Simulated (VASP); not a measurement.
# ZrCu5 (F-43m) in VASP: a series of runs

ZrCu5 is run at these levels: r2SCAN; tasks: single point.

All numbers are computed with VASP 6.6.1; they aren't measurements. Logs are shortened: lines on timing, memory, paths and dates and some standing lists are left out, and cuts for length are marked.

## (1) The cell of the first run

It takes space group F-43m (No. 216, cubic). The conventional cell has a = 6.614 Å, b = 6.614 Å, c = 6.614 Å, α = 90.00°, β = 90.00°, γ = 90.00°. Within 3.6 Å of Zr (site symmetry -43m) lie 16 Cu at 2.74 to 2.86 Å. Cu (site symmetry -43m) has 12 Cu at 2.74 Å and 4 Zr at 2.86 Å within 3.6 Å. Within 3.1 Å of Cu (site symmetry 3m) lie 9 Cu at 2.32 to 2.74 Å and 3 Zr at 2.74 Å.

## (2) Single point, r2SCAN (12.05 Å³/atom)

File POSCAR:

```
ZrCu5
1.0
    0.0000000000      3.3067800740      3.3067800740
    3.3067800740      0.0000000000      3.3067800740
    3.3067800740      3.3067800740      0.0000000000
Zr Cu
1 5
Direct
    0.0000000000      0.0000000000      0.0000000000
    0.7500000000      0.7500000000      0.7500000000
    0.3758511654      0.8724465038      0.3758511654
    0.3758511654      0.3758511654      0.8724465038
    0.3758511654      0.3758511654      0.3758511654
    0.8724465038      0.3758511654      0.3758511654
```

File INCAR.step1:

```
ALGO = Normal
EDIFF = 1E-4
ENCUT = 520
GGA = PE
ISMEAR = 0
LASPH = T
LCHARG = F
LREAL = F
LWAVE = T
NBANDS = 42
NELM = 60
PREC = Accurate
SIGMA = 0.1
```

File INCAR.step2:

```
ALGO = Normal
EDIFF = 1E-6
ENCUT = 520
ISIF = 2
ISMEAR = 0
ISTART = 1
LASPH = T
LCHARG = T
LELF = T
LMIXTAU = T
LREAL = F
LVHAR = T
LWAVE = F
METAGGA = R2SCAN
NBANDS = 42
NELM = 60
PREC = Accurate
SIGMA = 0.1
```

File KPOINTS:

```
k-points
0
Gamma
  10 10 10
```

Potentials or basis: VASP PAW PBE potentials, release 64 (Zr_sv, Cu).

The run is started by

```bash
cat potpaw_PBE.64/Zr_sv/POTCAR potpaw_PBE.64/Cu/POTCAR > POTCAR
cp INCAR.step1 INCAR
mpirun -np 1 vasp_std > vasp.out
cp INCAR.step2 INCAR
mpirun -np 1 vasp_std > vasp.out
```

OUTCAR:

```text
EDIFF = 1E-6
   ENCUT = 520
   ISIF = 2
   ISMEAR = 0
   ISTART = 1
   LASPH = T
   LREAL = F
   METAGGA = R2SCAN
   NELM = 60
   PREC = Accurate

 ion  position               nearest neighbor table
   1  0.000  0.000  0.000-   3 2.74   4 2.74   6 2.74   3 2.74   5 2.74   6 2.74   4 2.74   5 2.74
                             6 2.74   3 2.74   4 2.74   5 2.74   2 2.86   2 2.86   2 2.86   2 2.86
   2  0.750  0.750  0.750-   3 2.74   4 2.74   5 2.74   4 2.74   5 2.74   6 2.74   3 2.74   5 2.74
                             6 2.74   3 2.74   6 2.74   4 2.74   1 2.86   1 2.86   1 2.86   1 2.86
   3  0.376  0.872  0.376-   4 2.32   5 2.32   6 2.32   4 2.35   5 2.35   6 2.35   2 2.74   2 2.74
                             2 2.74   1 2.74   1 2.74   1 2.74
   4  0.376  0.376  0.872-   3 2.32   5 2.32   6 2.32   5 2.35   3 2.35   6 2.35   2 2.74   2 2.74
                             2 2.74   1 2.74   1 2.74   1 2.74
   5  0.376  0.376  0.376-   3 2.32   4 2.32   6 2.32   4 2.35   3 2.35   6 2.35   2 2.74   2 2.74
                             2 2.74   1 2.74   1 2.74   1 2.74
   6  0.872  0.376  0.376-   3 2.32   4 2.32   5 2.32   5 2.35   4 2.35   3 2.35   2 2.74   2 2.74
                             2 2.74   1 2.74   1 2.74   1 2.74

  LATTYP: Found a face centered cubic cell.
 ALAT       =     6.6135601480

  Lattice vectors:

 A1 = (   0.0000000000,   3.3067800740,   3.3067800740)
 A2 = (   3.3067800740,   0.0000000000,   3.3067800740)
 A3 = (   3.3067800740,   3.3067800740,   0.0000000000)

Analysis of symmetry for initial positions (statically):
=====================================================================
 Subroutine PRICEL returns:
 Original cell was already a primitive cell.

 Routine SETGRP: Setting up the symmetry group for a
 face centered cubic supercell.

 Subroutine GETGRP returns: Found 24 space group operations
 (whereof 24 operations were pure point group operations)
 out of a pool of 48 trial point group operations.

The static configuration has the point symmetry T_d .

Analysis of symmetry for dynamics (positions and initial velocities):
=====================================================================
 Subroutine PRICEL returns:
 Original cell was already a primitive cell.

 Routine SETGRP: Setting up the symmetry group for a
 face centered cubic supercell.

 Subroutine GETGRP returns: Found 24 space group operations
 (whereof 24 operations were pure point group operations)
 out of a pool of 48 trial point group operations.

The dynamic configuration has the point symmetry T_d .

 Subroutine INISYM returns: Found 24 space group operations
 (whereof 24 operations are pure point group operations),
 and found     1 'primitive' translations

----------------------------------------------------------------------------------------

                                     Primitive cell

  volume of cell :      72.3179

  direct lattice vectors                    reciprocal lattice vectors
     0.000000000  3.306780074  3.306780074    -0.151204492  0.151204492  0.151204492
     3.306780074  0.000000000  3.306780074     0.151204492 -0.151204492  0.151204492
     3.306780074  3.306780074  0.000000000     0.151204492  0.151204492 -0.151204492

  length of vectors
     4.676493228  4.676493228  4.676493228     0.261893862  0.261893862  0.261893862

  position of ions in fractional coordinates (direct lattice)
     0.000000000  0.000000000  0.000000000
     0.750000000  0.750000000  0.750000000
     0.375851165  0.872446504  0.375851165
     0.375851165  0.375851165  0.872446504
     0.375851165  0.375851165  0.375851165
     0.872446504  0.375851165  0.375851165

  ion indices of the primitive-cell ions
   primitive index   ion index
                 1           1
                 2           2
                 3           3
                 4           4
                 5           5
                 6           6

----------------------------------------------------------------------------------------

 KPOINTS: k-points

Automatic generation of k-mesh.
 Grid dimensions read from file:
 generate k-points for:   10   10   10

 Generating k-lattice:

  Cartesian coordinates                     Fractional coordinates (reciprocal lattice)
    -0.015120449  0.015120449  0.015120449     0.100000000  0.000000000  0.000000000
     0.015120449 -0.015120449  0.015120449     0.000000000  0.100000000  0.000000000
     0.015120449  0.015120449 -0.015120449     0.000000000  0.000000000  0.100000000

  Length of vectors
     0.026189386  0.026189386  0.026189386

  Shift w.r.t. Gamma in fractional coordinates (k-lattice)
     0.000000000  0.000000000  0.000000000

 Subroutine IBZKPT returns following result:
 ===========================================

 Found     47 irreducible k-points:

 Following reciprocal coordinates:
            Coordinates               Weight
  0.000000  0.000000  0.000000      1.000000
  0.100000  0.000000  0.000000      8.000000
  0.200000  0.000000  0.000000      8.000000
  0.300000  0.000000  0.000000      8.000000
  0.400000  0.000000  0.000000      8.000000
  0.500000  0.000000  0.000000      4.000000
[... 16 lines left out ...]
  0.300000  0.300000  0.000000      6.000000
  0.400000  0.300000  0.000000     24.000000
 [... further k-points ...]
   k-points           NKPTS =     47   k-points in BZ     NKDIM =     47   number of bands    NBANDS=     42
   number of dos      NEDOS =    301   number of ions     NIONS =      6
   total plane-waves  NPLWV =  46656
   dimension x,y,z NGX =    36 NGY =   36 NGZ =   36
   dimension x,y,z NGXF=    72 NGYF=   72 NGZF=   72
   ions per type =               1   5
   NGX,Y,Z   is equivalent  to a cutoff of  12.80, 12.80, 12.80 a.u.
   NGXF,Y,Z  is equivalent  to a cutoff of  25.60, 25.60, 25.60 a.u.
 SYSTEM =  unknown system
   PREC   = accura    normal or accurate (medium, high low for compatibility)
   ISTART =      1    job   : 0-new  1-cont  2-samecut
   ICHARG =      0    charge: 1-file 2-atom 10-const
   ISPIN  =      1    spin polarized calculation?
   LNONCOLLINEAR =      F non collinear calculations
   LSORBIT =      F    spin-orbit coupling
   LASPH  =      T    aspherical Exc in radial PAW
   ENCUT  =  520.0 eV  38.22 Ry    6.18 a.u.   8.70  8.70  8.70*2*pi/ulx,y,z
   NELM   =     60;   NELMIN=  2; NELMDL=  0     # of ELM steps
   EDIFF  = 0.1E-05   stopping-criterion for ELM
   LREAL  =      F    real-space projection
   EDIFFG = 0.1E-04   stopping-criterion for IOM
   NSW    =      0    number of steps for IOM
   IBRION =     -1    ionic relax: 0-MD 1-quasi-New 2-CG
   NFREE  =      0    steps in history (QN), initial steepest desc. (CG)
   ISIF   =      2    stress and relaxation
   ISYM   =      2    0-nonsym 1-usesym 2-fastsym
   POTIM  = 0.5000    time-step for ionic-motion
   TEBEG  =    0.0;   TEEND  =   0.0 temperature during run
   PSTRESS=    0.0 pullay stress
   NELECT =      67.0000    total number of electrons
   NUPDOWN=      -1.0000    fix difference up-down
   EMIN   =  10.00;   EMAX   =-10.00  energy-range for DOS
   EFERMI =   0.00;   METHOD = LEGACY
   ISMEAR =     0;   SIGMA  =   0.10  broadening in eV -4-tet -1-fermi 0-gaus
   EFERMI_NEDOS =   21; number of points for ismear=-14 and -15
   IALGO  =     38    algorithm
   IMIX   =      4    mixing-type and parameters
     AMIX     =   0.40;   BMIX     =  1.00
     AMIX_MAG =   1.60;   BMIX_MAG =  1.00
  volume/ion in A,a.u.               =      12.05        81.34
  Fermi-wavevector in a.u.,A,eV,Ry     =   1.595945  3.015898 34.654568  2.547039
  Thomas-Fermi vector in A             =   2.693784
   LORBIT       =      0    0 simple, 1 ext, 2 COOP (PROOUT), +10 PAW based schemes
   METAGGA = R2SCAN    functional components
   LHFCALC =     F    Hartree Fock is set to
   AEXX    =    0.0000 exact exchange contribution
   IVDW    =     0    specifies the selected vdW correction
   LEPSILON=     F    determine dielectric tensor
   LRPA    =     F    only Hartree local field effects (RPA)
 non-spin polarized calculation
 Gauss-broadening in eV      SIGMA  =   0.10
  energy-cutoff  :      520.00
  volume of cell :       72.32
 maximum number of plane-waves:      1980
   NGX = 17   NGY = 17   NGZ = 17

 number of electron      66.9999948 magnetization

 Free energy of the ion-electron system (eV)
  ---------------------------------------------------
  ext. energy  EPLUGINS =         0.00000000
  ---------------------------------------------------
  free energy    TOTEN  =       -77.27930966 eV

  energy without entropy =      -77.26221370  energy(sigma->0) =      -77.27076168

 E-fermi :   9.6747     XC(G=0): -14.1222

 val. band max:        9.6549291154   @ k =   0.5000   0.5000   0.0000
 cond. band min:       9.6895001000   @ k =   0.4000   0.2000   0.1000
 fundamental gap:      0.0345709846
 Fermi energy:         9.6747248003

 k-point     1 :       0.0000    0.0000    0.0000
  band No.  band energies     occupation
      1     -41.1887      2.00000
      2     -18.5848      2.00000
      3     -18.5848      2.00000
      4     -18.5848      2.00000
      5      -0.3231      2.00000
      6       3.4026      2.00000
[... 34 lines left out ...]
     41      17.8832      0.00000
     42      17.8833      0.00000

 k-point     2 :       0.1000    0.0000    0.0000
  band No.  band energies     occupation
      1     -41.1886      2.00000
      2     -18.5875      2.00000
      3     -18.5850      2.00000
      4     -18.5850      2.00000
      5      -0.1997      2.00000
      6       3.4362      2.00000
[... 34 lines left out ...]
     41      17.3804      0.00000
     42      17.4202      0.00000

 k-point     3 :       0.2000    0.0000    0.0000
  band No.  band energies     occupation
      1     -41.1883      2.00000
      2     -18.5947      2.00000
      3     -18.5855      2.00000
      4     -18.5855      2.00000
      5       0.1609      2.00000
      6       3.4952      2.00000
[... 34 lines left out ...]
     41      16.8290      0.00000
     42      16.8290      0.00000

 k-point     4 :       0.3000    0.0000    0.0000
  band No.  band energies     occupation
      1     -41.1879      2.00000
      2     -18.6035      2.00000
      3     -18.5861      2.00000
      4     -18.5861      2.00000
      5       0.7271      2.00000
      6       3.4308      2.00000
[... 844 lines left out ...]
     41      16.4952      0.00000
     42      18.1497      0.00000

 k-point    23 :       0.3000    0.3000    0.0000
  band No.  band energies     occupation
      1     -41.1876      2.00000
      2     -18.6017      2.00000
      3     -18.5903      2.00000
      4     -18.5903      2.00000
      5       1.0520      2.00000
      6       3.6311      2.00000
[... 34 lines left out ...]
     41      18.0500      0.00000
     42      18.0500      0.00000

 k-point    24 :       0.4000    0.3000    0.0000
  band No.  band energies     occupation
      1     -41.1874      2.00000
      2     -18.6054      2.00000
      3     -18.5921      2.00000
      4     -18.5912      2.00000
      5       1.5491      2.00000
      6       3.5602      2.00000
[... 34 lines left out ...]
     41      18.0146      0.00000
     42      18.1025      0.00000

 [... further k-points ...]

------------------------ aborting loop because EDIFF is reached ----------------------------------------

  FORCE on cell =-STRESS in cart. coord.  units (eV):
  Direction    XX          YY          ZZ          XY          YZ          ZX
  --------------------------------------------------------------------------------------
  -------------------------------------------------------------------------------------
  Total        8.4849721      8.4849721      8.4849721     -0.0000000      0.0000000      0.0000000
  in kB      187.9814814    187.9814814    187.9814814     -0.0000000      0.0000000      0.0000000
  external PRESSURE =     187.9814814 kB  Pullay stress =       0.0000000 kB

 VOLUME and BASIS-vectors are now :
 -----------------------------------------------------------------------------
  energy-cutoff  :      520.00
  volume of cell :       72.32
      direct lattice vectors                 reciprocal lattice vectors
     0.000000000  3.306780074  3.306780074    -0.151204492  0.151204492  0.151204492
     3.306780074  0.000000000  3.306780074     0.151204492 -0.151204492  0.151204492
     3.306780074  3.306780074  0.000000000     0.151204492  0.151204492 -0.151204492

 POSITION                                       TOTAL-FORCE (eV/Angst)
 -----------------------------------------------------------------------------------
      0.00000      0.00000      0.00000        -0.000000     -0.000000     -0.000000
      4.96017      4.96017      4.96017        -0.000000      0.000000     -0.000000
      4.12785      2.48571      4.12785         0.000256     -0.000256      0.000256
      4.12785      4.12785      2.48571         0.000256      0.000256     -0.000256
      2.48571      2.48571      2.48571        -0.000256     -0.000256     -0.000256
      2.48571      4.12785      4.12785        -0.000256      0.000256      0.000256
 -----------------------------------------------------------------------------------
    total drift:                               -0.000003     -0.000003     -0.000004

  FREE ENERGIE OF THE ION-ELECTRON SYSTEM (eV)
  ---------------------------------------------------
  free  energy   TOTEN  =       -77.2793096605 eV

  energy  without entropy=      -77.2622137018  energy(sigma->0) =      -77.27076168
```

Run time: 6.5 min. Hardware: 1 thread of Intel Xeon Platinum 8488C (Sapphire Rapids), shared host; peak memory 0.29 GiB.

Results:

| Item | Value |
| --- | --- |
| Free energy | -77.2793 eV |
| Pressure | 18.8 GPa |
| Band gap on the k mesh | zero (an odd number of electrons rules out a gap without spin polarisation) |

Caveat: the cell stands under pressure; the PAW data sets were made with another functional, which shifts forces and pressure a little.

## (3) Single point, r2SCAN (12.45 Å³/atom)

This run uses another cell than the first one, of 12.45 Å³/atom.

Changes to POSCAR since step 2:

```diff
@@ -2,5 +2,5 @@
 1.0
-    0.0000000000      3.3067800740      3.3067800740
-    3.3067800740      0.0000000000      3.3067800740
-    3.3067800740      3.3067800740      0.0000000000
+    0.0000000000      3.3427261519      3.3427261519
+    3.3427261519      0.0000000000      3.3427261519
+    3.3427261519      3.3427261519      0.0000000000
 Zr Cu
```

File INCAR.step1:

```
  PREC = Accurate
  ENCUT = 520
  ISMEAR = 0
  SIGMA = 0.1
  LREAL = False
  LASPH = True
  NELM = 80
  NBANDS = 42
  GGA = PE
  ALGO = Normal
  EDIFF = 1E-4
  LWAVE = True
  LCHARG = False
```

File INCAR.step2:

```
  PREC = Accurate
  ENCUT = 520
  EDIFF = 1E-7
  ISMEAR = 0
  SIGMA = 0.1
  LREAL = False
  LASPH = True
  NELM = 80
  ALGO = Normal
  ISIF = 2
  LWAVE = False
  LCHARG = False
  METAGGA = R2SCAN
  LMIXTAU = True
  NBANDS = 42
  ISTART = 1
```

File KPOINTS:

```
regular mesh
0
Gamma
  10 10 10
```

Potentials or basis: VASP PAW PBE potentials, release 64 (Zr_sv, Cu).

The run is started by

```bash
cat potpaw_PBE.64/Zr_sv/POTCAR potpaw_PBE.64/Cu/POTCAR > POTCAR
cp INCAR.step1 INCAR
mpirun -np 1 vasp_std > vasp.out
cp INCAR.step2 INCAR
mpirun -np 1 vasp_std > vasp.out
```

Run time: 7.2 min. Hardware: 1 thread of Intel Xeon Platinum 8488C (Sapphire Rapids), shared host; peak memory 0.29 GiB.

It converged, with:

| Property | Result |
| --- | --- |
| Free energy | -77.5052 eV |
| Pressure | 11.6 GPa |
| Band gap on the k mesh | zero (an odd number of electrons rules out a gap without spin polarisation) |

Levels at points of the mesh, in eV from the Fermi level:
```tsv
k point	band 31	band 32	band 33	band 34	band 35	band 36	band 37	band 38
(0.00, 0.00, 0.00)	-1.27	-1.27	-1.27	-0.33	0.23	0.23	4.03	4.03
(0.50, 0.00, 0.00)	-1.83	-0.52	-0.52	-0.30	1.33	1.33	2.09	2.44
(0.50, 0.50, 0.00)	-2.42	-1.95	-0.05	-0.05	0.62	1.38	1.87	1.87
```

Caveat: the cell stands under pressure; the PAW data sets were made with another functional, which shifts forces and pressure a little.

(Continued in part 2 of 2.)

The gap in the log of VASP goes by the Fermi energy; the results here count the filled bands.